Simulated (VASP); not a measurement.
VASP 6.6.1 run: BaScO2F

INCAR

```
ISIF = 2
ENCUT = 520
NELM = 73
SIGMA = 0.02
PREC = Accurate
LWAVE = .FALSE.
NSW = 0
ADDGRID = .TRUE.
ISMEAR = -1
EDIFF = 1E-7
NBANDS = 28
GGA = PE
LASPH = .TRUE.
LCHARG = .FALSE.
LREAL = .FALSE.
IBRION = -1
```

KPOINTS

```
KPOINTS created by Atomic Simulation Environment
0
Gamma
6 6 6
0 0 0
```

POSCAR

```
Ba Sc O  F
 1.0000000000000000
     4.3396768799999998    0.0000000000000000    0.0000000000000000
     0.0000000000000000    4.3396768799999998    0.0000000000000000
     0.0000000000000000    0.0000000000000000    4.3372544223000000
 Ba  Sc  O   F
   1   1   2   1
Cartesian
  2.1698384399999999  2.1698384399999999  2.1686272111500005
  0.0000000000000000  0.0000000000000000  0.0000000000000000
  2.1698384399999999  0.0000000000000000  0.0000000000000000
  0.0000000000000000  2.1698384399999999  0.0000000000000000
  0.0000000000000000  0.0000000000000000  2.1686272111500005
```

The recommended PBE PAW datasets give the neutral cell 40 valence electrons.

Command

```
mpirun -np 1 vasp_std
```

Problem. Predict the outcome of this run.

Solution. It converged. Results: gap between bands v and c on the k mesh 2.78 eV; least direct gap on the k mesh 3.18 eV; pressure -8.6 GPa. Band v is the last that the valence electrons fill when counted band by band, and c is the next.

OSZICAR

```
N       E                     dE             d eps       ncg     rms          rms(c)
DAV:   1     0.471213924558E+03    0.47121E+03   -0.19044E+04  2240   0.143E+03
DAV:   2     0.982711605702E+01   -0.46139E+03   -0.44661E+03  2640   0.429E+02
DAV:   3    -0.421116164725E+02   -0.51939E+02   -0.50724E+02  3224   0.146E+02
DAV:   4    -0.442334812361E+02   -0.21219E+01   -0.21150E+01  3576   0.299E+01
DAV:   5    -0.442752139013E+02   -0.41733E-01   -0.41695E-01  3176   0.333E+00    0.167E+01
DAV:   6    -0.368553377051E+02    0.74199E+01   -0.43990E+01  3672   0.446E+01    0.777E+00
DAV:   7    -0.366468591343E+02    0.20848E+00   -0.31317E+00  3376   0.980E+00    0.406E+00
DAV:   8    -0.365562093194E+02    0.90650E-01   -0.70600E-01  3612   0.753E+00    0.838E-01
DAV:   9    -0.365480091740E+02    0.82001E-02   -0.34378E-02  3456   0.161E+00    0.419E-01
DAV:  10    -0.365471899209E+02    0.81925E-03   -0.21917E-02  3468   0.124E+00    0.104E-01
DAV:  11    -0.365473930470E+02   -0.20313E-03   -0.18534E-03  3528   0.304E-01    0.562E-02
DAV:  12    -0.365475310118E+02   -0.13796E-03   -0.90988E-04  3364   0.236E-01    0.500E-02
DAV:  13    -0.365474837510E+02    0.47261E-04   -0.32901E-04  3504   0.130E-01    0.615E-03
DAV:  14    -0.365474860107E+02   -0.22596E-05   -0.26552E-05  3500   0.407E-02    0.918E-03
DAV:  15    -0.365474844124E+02    0.15983E-05   -0.54990E-06  3736   0.183E-02    0.206E-03
DAV:  16    -0.365474843668E+02    0.45576E-07   -0.40323E-07  2784   0.524E-03
   1 F= -.36547484E+02 E0= -.36547484E+02  d E =-.253232E-11
```

On sound settings PBE gives a gap of 2.78 eV on its mesh and a pressure of -8.6 GPa for the intended cell.

The VASP run behind this (5 atoms in its input) took 68 s on one MPI rank of Intel Xeon Platinum 8488C. The host was shared, so the time is rough.
